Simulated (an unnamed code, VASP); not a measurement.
**HfN in two plane-wave programs**

One calculation is typed for both programs; each brings its own data sets. How far apart do they land? The cell is taken from a series of runs on this material, whose earlier steps may have relaxed, scaled, displaced or heated it; both programs get it as it stands.

Program: the unnamed code. Level of theory: plane waves, with VASP 6.6.1 beside it; PBEsol. Results are calculated unless marked as measured.

## 1. The structure

Symmetry: Fm-3m, No. 225, cubic system. Conventional cell: a = 4.497 Å, b = 4.497 Å, c = 4.497 Å, α = 90.00°, β = 90.00°, γ = 90.00°. Nearest to Hf lie 6 N at 2.25 Å. N has 6 Hf at 2.25 Å nearest. Farther neighbours and most contacts between anions are not listed.

Coordinates:

```xyz
2
Lattice="0.0000 2.2486 2.2486 2.2486 0.0000 2.2486 2.2486 2.2486 0.0000" Properties=species:S:1:pos:R:3 pbc="T T T"
Hf    0.0000    0.0000    0.0000
N     2.2486    2.2486    2.2486
```

## 2. VASP: relaxation of cell and atoms, PBEsol

The relaxed volume is the usual yardstick between codes: in a stiff, nearly cubic crystal its relative difference is about their pressure difference at one cell divided by the bulk modulus.

Lines of VASP's logs that name or quote its potential files are left out.

INCAR reads:

```
SYSTEM = HfN
PREC = Accurate
ENCUT = 600
EDIFF = 1E-07
NELM = 120
ISMEAR = 1
SIGMA = 0.2
LREAL = .FALSE.
ALGO = Normal
GGA = PS
NBANDS = 13
LASPH = .TRUE.
LORBIT = 11
LWAVE = .FALSE.
LCHARG = .FALSE.
ISIF = 3
IBRION = 2
NSW = 80
EDIFFG = -0.005
GGA_COMPAT = .FALSE.
NELMIN = 4
KPAR = 2
```

POSCAR reads:

```
HfN
1.0
    0.0000000000      2.2485980000      2.2485980000
    2.2485980000      0.0000000000      2.2485980000
    2.2485980000      2.2485980000      0.0000000000
Hf N
1 1
Direct
    0.0000000000      0.0000000000      0.0000000000
    0.5000000000      0.5000000000      0.5000000000
```

KPOINTS reads:

```
Automatic mesh
0
Gamma
20 20 20
0 0 0
```

PAW data sets: Hf_pv and N (PBE family, release 64).

Command:

```sh
$ mpirun -np 2 vasp_std
```

Numbers of over 12 decimals in the logs are rounded to 6 here.

What it wrote:

```text
[banner, memory and clock lines left out]
running    2 mpi-ranks, on    1 nodes
 distrk:  each k-point on    1 cores,    2 groups
 distr:  one band on    1 cores,    1 groups

 POSCAR found type information on POSCAR HfN
 POSCAR found :  2 types and       2 ions
|                                                                             |
|               ----> ADVICE to this user running VASP <----                  |
|                                                                             |
|     You enforced a specific xc type in the INCAR file but a different       |
|     [... a line on the potential file left out ...]
|     I HOPE YOU KNOW WHAT YOU ARE DOING!                                     |
|                                                                             |

 LDA part: xc-table for (Slater+PW92), standard interpolation
 POSCAR, INCAR and KPOINTS ok, starting setup
 FFT: planning ... GRIDC
 FFT: planning ... GRID_SOFT
 FFT: planning ... GRID
 WAVECAR not read
 entering main loop
       N       E                     dE             d eps       ncg     rms          rms(c)
DAV:   1     0.432036923128E+02    0.43204E+02   -0.86656E+03  6672   0.122E+03
DAV:   2    -0.233018296383E+02   -0.66506E+02   -0.62051E+02  8721   0.269E+02
DAV:   3    -0.257097676767E+02   -0.24079E+01   -0.23893E+01  8069   0.432E+01
DAV:   4    -0.257220645669E+02   -0.12297E-01   -0.12293E-01  7399   0.340E+00
DAV:   5    -0.257221571838E+02   -0.92617E-04   -0.92614E-04  8007   0.264E-01    0.516E+01
DAV:   6    -0.230950473884E+02    0.26271E+01   -0.82464E+00  7955   0.233E+01    0.424E+01
DAV:   7    -0.230226012345E+02    0.72446E-01   -0.53357E-01  7284   0.643E+00    0.261E+01
DAV:   8    -0.230010898932E+02    0.21511E-01   -0.10995E-01  8001   0.299E+00    0.582E+00
DAV:   9    -0.229944131972E+02    0.66767E-02   -0.26200E-02  7799   0.128E+00    0.206E+00
DAV:  10    -0.229940426995E+02    0.37050E-03   -0.24313E-03  8009   0.453E-01    0.430E-01
DAV:  11    -0.229939852977E+02    0.57402E-04   -0.17559E-04  7768   0.135E-01    0.550E-02
DAV:  12    -0.229939847985E+02    0.49914E-06   -0.12737E-05  8303   0.314E-02    0.876E-03
DAV:  13    -0.229939845130E+02    0.28549E-06   -0.27229E-07  7573   0.535E-03    0.914E-03
DAV:  14    -0.229939844564E+02    0.56661E-07   -0.30543E-08  3903   0.167E-03
   1 F= -.22993984E+02 E0= -.22993742E+02  d E =-.229940E+02
 curvature:   0.00 expect dE= 0.000E+00 dE for cont linesearch  0.000E+00
 trial: gam= 0.00000 g(F)=  0.435E-60 g(S)=  0.314E-02 ort = 0.000E+00 (trialstep = 0.100E+01)
 search vector abs. value=  0.314E-02
 bond charge predicted
       N       E                     dE             d eps       ncg     rms          rms(c)
DAV:   1    -0.230041908533E+02   -0.10206E-01   -0.30884E-01  6656   0.498E+00    0.195E+00
DAV:   2    -0.229952191087E+02    0.89717E-02   -0.13746E-02  7421   0.106E+00    0.907E-01
DAV:   3    -0.229925676474E+02    0.26515E-02   -0.51289E-03  7051   0.644E-01    0.596E-01
DAV:   4    -0.229924384784E+02    0.12917E-03   -0.47675E-04  8241   0.190E-01    0.348E-01
DAV:   5    -0.229924337385E+02    0.47398E-05   -0.35176E-05  8692   0.483E-02    0.126E-02
DAV:   6    -0.229924337079E+02    0.30651E-07   -0.18892E-06  7051   0.137E-02    0.676E-03
DAV:   7    -0.229924335184E+02    0.18945E-06   -0.60813E-08  4846   0.229E-03    0.460E-03
DAV:   8    -0.229924335730E+02   -0.54566E-07   -0.76461E-09  3488   0.913E-04
   2 F= -.22992434E+02 E0= -.22992192E+02  d E =0.155088E-02
 trial-energy change:    0.001551  1 .order    0.001587   -0.003142    0.006315
 step:   0.3373(harm=  0.3322)  dis= 0.00000  next Energy=   -22.994516 (dE=-0.531E-03)
 bond charge predicted
       N       E                     dE             d eps       ncg     rms          rms(c)
DAV:   1    -0.229996862714E+02   -0.72528E-02   -0.13526E-01  6656   0.329E+00    0.129E+00
DAV:   2    -0.229957543523E+02    0.39319E-02   -0.61002E-03  7441   0.701E-01    0.606E-01
DAV:   3    -0.229945885208E+02    0.11658E-02   -0.22559E-03  7041   0.425E-01    0.399E-01
DAV:   4    -0.229945271503E+02    0.61370E-04   -0.22163E-04  8266   0.129E-01    0.229E-01
DAV:   5    -0.229945189437E+02    0.82066E-05   -0.17219E-05  8692   0.341E-02    0.869E-03
DAV:   6    -0.229945187774E+02    0.16639E-06   -0.99051E-07  7041   0.981E-03    0.467E-03
DAV:   7    -0.229945188529E+02   -0.75530E-07   -0.31786E-08  4108   0.165E-03
   3 F= -.22994519E+02 E0= -.22994277E+02  d E =-.534397E-03
 curvature:  -0.17 expect dE=-0.485E-09 dE for cont linesearch -0.485E-09
 trial: gam= 0.00000 g(F)=  0.713E-62 g(S)=  0.292E-08 ort =-0.303E-05 (trialstep = 0.867E+00)
 search vector abs. value=  0.302E-08
 reached required accuracy - stopping structural energy minimisation
```

Hardware: 2 MPI ranks of Intel Xeon Platinum 8488C (Sapphire Rapids), shared host.

OUTCAR, selected parts (step 2):

```text
ion  position               nearest neighbor table
   1  0.000  0.000  0.000-   2 2.25   2 2.25   2 2.25   2 2.25   2 2.25   2 2.25
   2  0.500  0.500  0.500-   1 2.25   1 2.25   1 2.25   1 2.25   1 2.25   1 2.25

  LATTYP: Found a face centered cubic cell.
 ALAT       =     4.4971960000

 Subroutine GETGRP returns: Found 48 space group operations
 (whereof 48 operations were pure point group operations)

The static configuration has the point symmetry O_h .

 Found    256 irreducible k-points:

   k-points           NKPTS =    256   k-points in BZ     NKDIM =    256   number of bands    NBANDS=     13

   dimension x,y,z NGX =    28 NGY =   28 NGZ =   28
   dimension x,y,z NGXF=    56 NGYF=   56 NGZF=   56

   ENCUT  =  600.0 eV  44.10 Ry    6.64 a.u.   6.35  6.35  6.35*2*pi/ulx,y,z

   NELECT =      15.0000    total number of electrons

 k-points in reciprocal lattice and weights: Automatic mesh
   0.00000000  0.00000000  0.00000000       0.000
   0.05000000  0.00000000  0.00000000       0.001
   0.10000000  0.00000000  0.00000000       0.001
   0.15000000  0.00000000  0.00000000       0.001
   0.20000000  0.00000000  0.00000000       0.001
   0.25000000  0.00000000  0.00000000       0.001
   0.30000000  0.00000000  0.00000000       0.001
   0.35000000  0.00000000  0.00000000       0.001
   0.40000000  0.00000000  0.00000000       0.001
[...]
-0.30000000  0.50000000  0.20000000       0.002
  -0.25000000  0.50000000  0.25000000       0.001

 average (electrostatic) potential at core
       1 -34.2101       2 -61.5160

 E-fermi :   8.3905

 k-point     1 :       0.0000    0.0000    0.0000
  band No.  band energies     occupation
    ...
      6       5.3604      2.00000
      7       5.3604      2.00000
      8       7.9859      2.01484
      9       7.9859      2.01484
     10       7.9859      2.01484
     11      10.3582     -0.00000
     12      10.3582     -0.00000
     13      10.3626     -0.00000

 k-point     2 :       0.0500    0.0000    0.0000
  band No.  band energies     occupation
    ...
      6       5.1979      2.00000
      7       5.1979      2.00000
      8       8.0691      2.04548
      9       8.0771      2.04919
     10       8.0771      2.04919
     11      10.5518     -0.00000
     12      10.5645     -0.00000
     13      10.5645     -0.00000

 k-point     3 :       0.1000    0.0000    0.0000
  band No.  band energies     occupation
    ...
      6       4.7935      2.00000
      7       4.7935      2.00000
      8       8.2286      1.98504
      9       8.3224      1.54084
     10       8.3224      1.54084
     11      11.0615     -0.00000
     12      11.1242     -0.00000
     13      11.1242     -0.00000

  Total        0.0002010      0.0002010      0.0002010     -0.0000000      0.0000000      0.0000000
  in kB        0.0142325      0.0142325      0.0142325     -0.0000000      0.0000000      0.0000000
  external PRESSURE =       0.0142325 kB  Pullay stress =       0.0000000 kB

  energy-cutoff  :      600.00
  volume of cell :       22.62
      direct lattice vectors                 reciprocal lattice vectors
     0.000000000  2.244785800  2.244785800    -0.222738401  0.222738401  0.222738401
     2.244785800  0.000000000  2.244785800     0.222738401 -0.222738401  0.222738401
     2.244785800  2.244785800 -0.000000000     0.222738401  0.222738401 -0.222738401

 POSITION                                       TOTAL-FORCE (eV/Angst)
 -----------------------------------------------------------------------------------
      0.00000      0.00000      0.00000         0.000000      0.000000     -0.000000
      2.24479      2.24479      2.24479        -0.000000     -0.000000      0.000000
 -----------------------------------------------------------------------------------
    total drift:                                0.000000      0.000000      0.000000

  FREE ENERGIE OF THE ION-ELECTRON SYSTEM (eV)
  ---------------------------------------------------
  free  energy   TOTEN  =       -22.9945188529 eV

  energy  without entropy=      -22.9937920206  energy(sigma->0) =      -22.99427658

 reached required accuracy - stopping structural energy minimisation

 total charge
# of ion       s       p       d       tot
------------------------------------------
    1        0.298   6.603   1.807   8.707
    2        1.225   2.500   0.000   3.726
--------------------------------------------------
tot          1.523   9.103   1.807  12.433

[... 3 further parts left out ...]
```

## 3. The unnamed code: relaxation of cell and atoms, PBEsol

Unnamed-code runs on norm-conserving files, of PseudoDojo where its log says so.

The same cell, functional, mesh and smearing now go to the unnamed code, which takes its cutoff from its data sets.

input.yaml reads:

```yaml
crystal:
  lattice:
    - [0.0, 2.2485981874, 2.2485981874]
    - [2.2485981874, 0.0, 2.2485981874]
    - [2.2485981874, 2.2485981874, 0.0]
  atoms:
    - { symbol: Hf, position: [0.0, 0.0, 0.0] }
    - { symbol: "N", position: [0.5, 0.5, 0.5] }
kpoints:
  mp_grid: { grid: [20, 20, 20] }
hamiltonian:
  xc: pbesol
  pseudopotentials: { kind: nc, accuracy: standard }
scf:
  occupations: { method: methfessel_paxton, width: 0.2 }
output:
  forces: true
  stress: true
  eigenvalues: true
relax:
  adjacent_minimum: "off"
  f_tol: 0.001
  max_steps: 60
  cell: { stress_tol: 0.01 }
```

Command:

```sh
$ dft run input.yaml --threads 4 --pin off --max-ram 7168MiB --backend cpu --events-out ev --progress --plain --runs-dir out
```

What it wrote:

```text
Engine: dft, x86_64-unknown-linux-gnu
Pseudopotentials: kind: nc
Pseudopotential: Hf, nc, valence charge 12, recommended cutoff 789.130201 eV (normal), Hf.nc.paw (PseudoDojo's, or run here from an input of PseudoDojo's; its table is named by hamiltonian.pseudopotentials.accuracy)
Pseudopotential: N, nc, valence charge 5, recommended cutoff 1142.878222 eV (normal), N.nc.paw (PseudoDojo's, or run here from an input of PseudoDojo's; its table is named by hamiltonian.pseudopotentials.accuracy)
Functional definition: PBEsol
  exchange = pbesol_x
  correlation = pbesol_c
Crystal: 2 atoms, lattice volume = 22.739 Å³
Basis set: ecut = 1142.878222 eV, 1989 PW (Γ), exchange–correlation on 72×72×72 points (8 copies of the dense FFT grid, shifted against one another)
Bands: 13, of which v1, the nominal top of the filled ones, is band 9 counted from 1 (8 counted from 0)
Symmetry: 48 space group operations
Space group: Fm-3m (ITA 225), of the structure as read, at distance tolerance 2.8e-5 Å
k-points: 256 of 8000
Non-local potential: Hf, projectors of the file, l = 0: 2, l = 1: 2, l = 2: 2, l = 3: 2
Non-local potential: N, projectors of the file, l = 0: 2, l = 1: 2
Initial density: superposition of atomic densities (chi_scale 0.1, normalization cell, long waves kept (reshape's long-wave potential 0.00 eV rms))
Initial wavefunctions: pseudopotential atomic-orbital guess
Functional: x = pbesol(κ = 0.804, μ = 0.123457), c = pbesol(β = 0.046)
SCF iter   1: F=—  HF=-1819.401914 eV  |F-HF|=—  |Δ(HF+E_count)|=         —  Δρ=4.39e-2  dr2=4.92e-1  ethr=3.10e-3  ⟨swp⟩=6.2  Hψ=20792  notcnv=0
preconditioner: auto → none  [metal: Δε(μ)=0.005 eV  Ē_g=12.038 eV  σ=0.200 eV  W_gap=0.02  n_scr=8 (ndim 8)  ℏωp=23.4 eV  f_vac=0.000  D(μ)=0.67/eV (n_scr^D=0)  sad-step TF]
SCF iter   2: F=—  HF=-1819.305008 eV  |F-HF|=—  |Δ(HF+E_count)|=   9.69e-2  S|Δr|=    0.00e0  Δρ=2.25e-2  dr2=7.19e-2  ethr=2.90e-3  ⟨swp⟩=1.7  Hψ=5751  notcnv=0  defer=29
SCF iter   3: F=—  HF=-1819.296704 eV  |F-HF|=—  |Δ(HF+E_count)|=   8.30e-3  S|Δr|=    0.00e0  Δρ=7.19e-3  dr2=1.31e-2  ethr=4.23e-4  ⟨swp⟩=1.6  Hψ=3610  notcnv=0  defer=29
SCF iter   4: F=—  HF=-1819.294311 eV  |F-HF|=—  |Δ(HF+E_count)|=   2.39e-3  S|Δr|=    0.00e0  Δρ=7.56e-4  dr2=9.50e-5  ethr=7.69e-5  ⟨swp⟩=2.4  Hψ=4516  notcnv=0  defer=29
SCF iter   5: F=—  HF=-1819.294310 eV  |F-HF|=—  |Δ(HF+E_count)|=   1.67e-6  S|Δr|=    0.00e0  Δρ=1.72e-4  dr2=1.63e-6  ethr=5.59e-7  ⟨swp⟩=3.2  Hψ=6299  notcnv=0  defer=29
SCF iter   6: F=—  HF=-1819.294310 eV  |F-HF|=—  |Δ(HF+E_count)|=   5.94e-7  S|Δr|=    0.00e0  Δρ=4.21e-5  dr2=2.73e-7  ethr=5.88e-10  ⟨swp⟩=11.5  Hψ=23133  notcnv=0
SCF iter   7: F=-1819.294310 eV  HF=-1819.294310 eV  |F-HF|=9.74e-9  |Δ(HF+E_count)|=   6.84e-8  S|Δr|=    0.00e0  Δρ=1.00e-5  dr2=1.36e-8  ethr=5.88e-10  ⟨swp⟩=5.7  Hψ=12209  notcnv=0
SCF 1 converged in 7 iterations: F = -1819.294310 eV  dr2 = 1.36e-8
relax step   1: F+E_penalty+E_count = -1819.29431011 eV  Δ(F+E_penalty+E_count) = +0.000e0 eV  max|allowed force component| = 6.409e-30 eV/Å  Δτ_max = 0.0000 Å  P = -0.037 GPa  Ω = 22.739 Å³  (7 SCF iters, dr2 threshold 1.00e-7 eV, accepted)
[...]
relax step   2: F+E_penalty+E_count = -1819.29431071 eV  Δ(F+E_penalty+E_count) = -5.950e-7 eV  max|allowed force component| = 1.058e-29 eV/Å  Δτ_max = 0.0000 Å  P = +0.017 GPa  Ω = 22.734 Å³  energy of the carried Pulay correction = +3.175e-7 eV  (3 SCF iters, dr2 threshold 3.38e-9 eV, accepted)
[...]
relax step   3: F+E_penalty+E_count = -1819.29431068 eV  Δ(F+E_penalty+E_count) = +2.694e-8 eV  max|allowed force component| = 1.394e-29 eV/Å  Δτ_max = 0.0000 Å  P = -0.000 GPa  Ω = 22.736 Å³  energy of the carried Pulay correction = +2.161e-7 eV  (3 SCF iters, dr2 threshold 7.45e-10 eV, accepted)
[...]
relax step   4: F+E_penalty+E_count = -1819.29431052 eV  Δ(F+E_penalty+E_count) = +1.553e-7 eV  max|allowed force component| = 8.776e-30 eV/Å  Δτ_max = 0.0000 Å  P = -0.000 GPa  Ω = 22.736 Å³  stress off target by 1.71e-4 GPa  SCF on the basis re-selected at this cell (its energy is not comparable with the rows above)  (5 SCF iters)
basis re-selected at this cell: Δ(F+E_penalty+E_count) = +1.553e-7 eV, ΔP = -0.000 GPa vs the last step (what re-selecting the basis moved, of the pressure what is left beyond the Pulay correction that the steps carried, after the strain that the cell walked since its last selection, with what the two solves' SCF thresholds leave and, on support functions, any second-order correction that the steps lacked; it is no m [...]
SCF converged after 5 iterations
Stability not checked: this state was not tested for a lower state beside it, because cold or Methfessel-Paxton smearing, or corrected tetrahedra, fill the levels in a way that the test cannot read (fill_not_monotonic; see scf.lower_state_search)
Free energy (F): -1819.294311 eV
Harris-Foulkes:  -1819.294311 eV  (|F-HF|=2.27e-13)
Internal energy: -1819.293604 eV  (E = F + TS)
E sigma→0 (E₀):  -1819.294134 eV
Entropy (-TS):   -0.000706 eV (-0.353 meV/atom)
Fermi energy:    18.874739 eV
--- Per-component energies (eV) ---
  E_band       = -60.760496
  E_kinetic    = 590.243369
  E_local      = -715.593102  (includes V_loc(G=0)·N_el)
  E_nonlocal   = 44.179704
  E_hartree    = 182.304083
  E_xc         = -470.521912
  E_vxc        = -344.198635  (∫ρ·V_xc dr)
  E_ewald      = -1449.905746
  E_smearing   = -0.000706  (= −TS)
  E_closure    = -0.000000  (closes the sum)
  Σ components = -1819.294311   (vs F -1819.294311, Δ=0.00e0)
--- Forces (eV/Å), atoms counted from 1 ---
  atom   1  Hf    -0.00000000     0.00000000    -0.00000000
  atom   2  N      0.00000000     0.00000000    -0.00000000
  max |Σ_I F_I| component: 1.61e-29 eV/Å
--- Stress (GPa, compression-positive) ---
       -0.000171      -0.000000      -0.000000
       -0.000000      -0.000171      -0.000000
       -0.000000      -0.000000      -0.000171
  P = ⅓ Tr σ = -0.0002 GPa (-0.002 kbar)
--- Band table (eV; the first three rows and the last of 256) ---
  k-point 0: bands = [... 5 lower, 15.8487, 15.8487, 15.8487, 18.4696, 18.4696, 18.4696, 20.7587, 20.8303]
  k-point 1: bands = [... 5 lower, 15.5733, 15.6860, 15.6860, 18.5533, 18.5606, 18.5606, 20.9473, 21.0349]
  k-point 2: bands = [... 5 lower, 14.9091, 15.2810, 15.2810, 18.7137, 18.8054, 18.8054, 21.4554, 21.5895]
  k-point 255: bands = [... 5 lower, 12.6132, 13.3449, 13.3449, 19.9932, 19.9932, 24.5258, 24.5484, 25.1251]
--- Relaxed structure (3 steps of the walk, 3 accepted, 1 SCFs on fresh bases) ---
  F+E_penalty+E_count = -1819.29431052 eV   max|allowed force component| = 8.776e-30 eV/Å   (the final SCF, on the basis selected at the relaxed cell)
  cell:  # Å, volume = 22.7357 Å³
    - [0, 2.248501, 2.248501]
    - [2.248501, 0, 2.248501]
    - [2.248501, 2.248501, 0]
  atoms:
    - { symbol: Hf, position: [0, 0, 0] }
    - { symbol: N, position: [0.5, 0.5, 0.5] }
```

Run time: 12 s. Hardware: 4 threads of AMD EPYC 7R13 (Zen 3), shared host; peak memory 0.61 GiB.

## 4. Side by side

Known differences besides the potentials themselves: the data sets hold 17 valence electrons in the unnamed code (on norm-conserving files, of PseudoDojo where its log says so) and 15 in VASP; the cutoff is 1142.88 eV in the unnamed code and 600 eV in VASP; the unnamed code adds a Pulay correction to the stress that steers its cell, VASP none. Total energies have different zeros and are not compared.

Both answers:

| quantity | unnamed code | VASP | difference |
| --- | --- | --- | --- |
| volume (Å³) | 22.74 | 22.62 | +0.50 % |
| edge a after relaxation, in the typed setting (Å) | 3.180 | 3.175 | +0.17 % |

(Continued in part 2 of 2.)

[Lines on the potential files, build, host, timing and source positions are cut from VASP's logs without a mark.]

[Logs are printed without paths, hosts, clocks, repeated set-up lines and the standing remarks that a program may print on its own settings, such as how far it seeks lower states.]

[Hosts, paths, dates, database ids (printed as entryN), source tags and the programs' standing remarks are cut or masked in the printed files.]

[VASP runs that did not converge can be left out without a line of their own.]
